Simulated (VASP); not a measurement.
# LuP (Fm-3m) in VASP: notebook, part 2 of 3

VASP 6.6.1. The steps go on from the part before.

**3. Relaxation of cell and atoms, PBEsol, target pressure 10 GPa, at which the enthalpy is minimised**

Contents of INCAR:

```
SYSTEM = LuP
  PREC = Accurate
  ENCUT = 600
  EDIFF = 1E-6
  ISMEAR = -1
  SIGMA = 0.05
  LREAL = .FALSE.
  LASPH = .TRUE.
  NELM = 60
  ALGO = Normal
  ISIF = 3
  LWAVE = .FALSE.
  LCHARG = .FALSE.
  GGA = PS
  IBRION = 2
  NSW = 100
  EDIFFG = -0.002
  PSTRESS = 100.0
```

Contents of KPOINTS:

```
regular mesh
0
G
  16 16 16
  0 0 0
```

Contents of POSCAR:

```
LuP
1.0
    0.0000000000      2.7236806390      2.7236806390
    2.7236806390      0.0000000000      2.7236806390
    2.7236806390      2.7236806390      0.0000000000
Lu P
1 1
Direct
    0.0000000000      0.0000000000      0.0000000000
    0.5000000000      0.5000000000      0.5000000000
```

Potentials or basis: VASP PAW PBE potentials, release 64 (Lu, P).

Command:

```console
$ cat potpaw_PBE.64/Lu/POTCAR potpaw_PBE.64/P/POTCAR > POTCAR
$ mpirun -np 1 vasp_std > vasp.out
```

OUTCAR:

```text
SYSTEM = LuP
   PREC = Accurate
   ENCUT = 600
   EDIFF = 1E-6
   ISMEAR = -1
   LREAL = .FALSE.
   LASPH = .TRUE.
   NELM = 60
   ISIF = 3
   GGA = PS
   IBRION = 2
   NSW = 100
   EDIFFG = -0.002
   PSTRESS = 100.0

 ion  position               nearest neighbor table
   1  0.000  0.000  0.000-   2 2.72   2 2.72   2 2.72   2 2.72   2 2.72   2 2.72
   2  0.500  0.500  0.500-   1 2.72   1 2.72   1 2.72   1 2.72   1 2.72   1 2.72

  LATTYP: Found a face centered cubic cell.
 ALAT       =     5.4473612780

  Lattice vectors:

 A1 = (   0.0000000000,   2.7236806390,   2.7236806390)
 A2 = (   2.7236806390,   0.0000000000,   2.7236806390)
 A3 = (   2.7236806390,   2.7236806390,   0.0000000000)

Analysis of symmetry for initial positions (statically):
=====================================================================
 Subroutine PRICEL returns:
 Original cell was already a primitive cell.

 Routine SETGRP: Setting up the symmetry group for a
 face centered cubic supercell.

 Subroutine GETGRP returns: Found 48 space group operations
 (whereof 48 operations were pure point group operations)
 out of a pool of 48 trial point group operations.

The static configuration has the point symmetry O_h .

Analysis of symmetry for dynamics (positions and initial velocities):
=====================================================================
 Subroutine PRICEL returns:
 Original cell was already a primitive cell.

 Routine SETGRP: Setting up the symmetry group for a
 face centered cubic supercell.

 Subroutine GETGRP returns: Found 48 space group operations
 (whereof 48 operations were pure point group operations)
 out of a pool of 48 trial point group operations.

The dynamic configuration has the point symmetry O_h .

 Subroutine INISYM returns: Found 48 space group operations
 (whereof 48 operations are pure point group operations),
 and found     1 'primitive' translations

[... 125 lines left out ...]
 conjugate gradient relaxation of ions
 non-spin polarized calculation
  energy-cutoff  :      600.00
  volume of cell :       40.41
 maximum number of plane-waves:      1369
   NGX = 15   NGY = 15   NGZ = 15

--------------------------------------- Ionic step        1  -------------------------------------------

 number of electron      29.9999997 magnetization

 Free energy of the ion-electron system (eV)
  ---------------------------------------------------
  ext. energy  EPLUGINS =         0.00000000
  ---------------------------------------------------
  free energy    TOTEN  =       -13.91281032 eV

  energy without entropy =      -13.91071675  energy(sigma->0) =      -13.91176353

------------------------ aborting loop because EDIFF is reached ----------------------------------------

  FORCE on cell =-STRESS in cart. coord.  units (eV):
  Direction    XX          YY          ZZ          XY          YZ          ZX
  --------------------------------------------------------------------------------------
  -------------------------------------------------------------------------------------
  Total        0.0925562      0.0925562      0.0925562      0.0000000      0.0000000     -0.0000000
  in kB        3.6695882      3.6695882      3.6695882      0.0000000      0.0000000     -0.0000000
  external PRESSURE =     -96.3304118 kB  Pullay stress =     100.0000000 kB
[... 97 lines left out ...]
  energy  without entropy=      -13.8168969328  energy(sigma->0) =      -13.81802719

  enthalpy is  TOTEN    =       -11.4957308537 eV   P V=        2.3234265955

[... ionic steps 4 to 17 ...]

--------------------------------------- Ionic step       18  -------------------------------------------

 number of electron      30.0000005 magnetization

------------------------ aborting loop because EDIFF is reached ----------------------------------------
[... 71 lines left out ...]
--------------------------------------- Ionic step       20  -------------------------------------------

 number of electron      30.0000005 magnetization

 Free energy of the ion-electron system (eV)
  ---------------------------------------------------
  ext. energy  EPLUGINS =         0.00000000
  ---------------------------------------------------
  free energy    TOTEN  =       -13.81148140 eV

  energy without entropy =      -13.80922787  energy(sigma->0) =      -13.81035464

 E-fermi :   4.8462     XC(G=0): -11.7390

 val. band max:        4.8403768341   @ k =  -0.0625   0.0625   0.0000
 cond. band min:       4.8537206948   @ k =   0.0625   0.0625   0.0000
 fundamental gap:      0.0133438607
 Fermi energy:         4.8461753218

 k-point     1 :       0.0000    0.0000    0.0000
  band No.  band energies     occupation
      1     -50.3704      2.00000
      2     -21.0118      2.00000
      3     -21.0118      2.00000
      4     -21.0118      2.00000
      5      -6.7681      2.00000
      6       0.6293      2.00000
[... 505 lines left out ...]
      6       0.6185      2.00000
[... 11 lines left out ...]
     18       6.9731      0.00000
     19       7.8332      0.00000

 [... further k-points ...]
[... 5 lines left out ...]
  --------------------------------------------------------------------------------------
  -------------------------------------------------------------------------------------
  Total        2.3175922      2.3175922      2.3175922      0.0000000      0.0000000     -0.0000000
  in kB      100.0863198    100.0863198    100.0863198      0.0000000      0.0000000     -0.0000000
  external PRESSURE =       0.0863198 kB  Pullay stress =     100.0000000 kB
[... 21 lines left out ...]
  energy  without entropy=      -13.8092278734  energy(sigma->0) =      -13.81035464

  enthalpy is  TOTEN    =       -11.4958880369 eV   P V=        2.3155933676

 reached required accuracy - stopping structural energy minimisation
```

OSZICAR:

```text
N       E                     dE             d eps       ncg     rms          rms(c)
DAV:   1     0.138100261160E+03    0.13810E+03   -0.13774E+04  6919   0.559E+03
DAV:   2    -0.229360373004E+01   -0.14039E+03   -0.13585E+03  5696   0.464E+02
[... 154 lines left out ...]
       N       E                     dE             d eps       ncg     rms          rms(c)
DAV:   1    -0.138114661866E+02    0.25682E-04   -0.32976E-06  5612   0.274E-02    0.295E-03
DAV:   2    -0.138114660414E+02    0.14517E-06   -0.48602E-07  2782   0.248E-02
  19 F= -.11495888E+02 E0= -.11494761E+02  d E =0.101353E-06
       N       E                     dE             d eps       ncg     rms          rms(c)
DAV:   1    -0.138114814221E+02   -0.15236E-04   -0.61086E-07  2977   0.160E-02    0.985E-04
DAV:   2    -0.138114814045E+02    0.17574E-07   -0.25179E-07  2773   0.139E-02
  20 F= -.11495888E+02 E0= -.11494761E+02  d E =0.133505E-06
```

CONTCAR:

```text
LuP
   1.00000000000000
     0.0000000000000000    2.6471646900836174    2.6471646900836174
     2.6471646900836174    0.0000000000000000    2.6471646900836174
     2.6471646900836174    2.6471646900836174    0.0000000000000000
  Lu              P
     1     1
Direct
     0.0000000000000000    0.0000000000000000    0.0000000000000000
     0.5000000000000000    0.5000000000000000    0.5000000000000000

  0.00000000E+00  0.00000000E+00  0.00000000E+00
  0.00000000E+00  0.00000000E+00  0.00000000E+00
```

It took 36 min on 1 thread of Intel Xeon 8259CL, shared host; peak memory 0.32 GiB.

Results:

```yaml
Free_energy: -13.8115 eV
Relaxed_volume: 18.55 Å³/atom
Relaxed_cell: a = 3.744 Å, b = 3.744 Å, c = 3.744 Å, α = 60.00°, β = 60.00°, γ = 60.00°
Space_group_after_relaxing_to_0.1_Å: Fm-3m (No. 225)
Energy_change_on_relaxing_the_run_minimises_the_enthalpy: +50.7 meV/atom
Ionic_steps: 20
Pressure_after_relaxing: 10.0 GPa
Band_gap_on_the_k_mesh: zero (bands 15 and 16 overlap by 1.50 eV)
```

The path:
| step | energy change (eV) | largest force (eV/Å) | pressure (GPa) | volume (Å³) |
| --- | --- | --- | --- | --- |
| 1 | 0.0000 | 0.0000 | 0.37 | 40.41 |
| 2 | 0.4575 | 0.0000 | 23.95 | 33.71 |
| 3 | 0.0937 | 0.0000 | 9.62 | 37.23 |
| 4 | 0.1000 | 0.0000 | 9.93 | 37.12 |
| 5 | 0.1040 | 0.0000 | 10.09 | 37.06 |
| 6 | 0.1010 | 0.0000 | 10.07 | 37.10 |
| 7 | 0.0923 | 0.0000 | 9.51 | 37.25 |
| 8 | 0.0999 | 0.0000 | 9.91 | 37.12 |
| 9 | 0.1005 | 0.0000 | 9.94 | 37.11 |
| 10 | 0.1007 | 0.0000 | 9.94 | 37.11 |
| 11 | 0.1009 | 0.0000 | 10.02 | 37.11 |
| 12 | 0.1008 | 0.0000 | 9.85 | 37.11 |
| 13 | 0.1026 | 0.0000 | 10.03 | 37.08 |
| 14 | 0.1023 | 0.0000 | 10.15 | 37.09 |
| 15 | 0.1015 | 0.0000 | 10.07 | 37.10 |
| 16 | 0.1013 | 0.0000 | 9.97 | 37.10 |
| 17 | 0.1014 | 0.0000 | 10.18 | 37.10 |
| 18 | 0.1013 | 0.0000 | 9.96 | 37.10 |
| 19 | 0.1013 | 0.0000 | 10.07 | 37.10 |
| 20 | 0.1013 | 0.0000 | 10.01 | 37.10 |

Final structure:
```yaml
crystal:
  lattice:
    - [0.00000, 2.64716, 2.64716]
    - [2.64716, 0.00000, 2.64716]
    - [2.64716, 2.64716, 0.00000]
  atoms:
    - { symbol: Lu, position: [0.00000, 0.00000, 0.00000] }
    - { symbol: P, position: [0.50000, 0.50000, 0.50000] }
```

Caveat: the cell is relaxed towards a set pressure, so the run minimises the enthalpy, not the energy; the PAW data sets were made with another functional, which shifts forces and pressure a little; spin-orbit coupling is left out, which moves the levels of the heavy elements.

(Part 2 of 3 ends here.)

The gap in the log of VASP goes by the Fermi energy; the results here count the filled bands.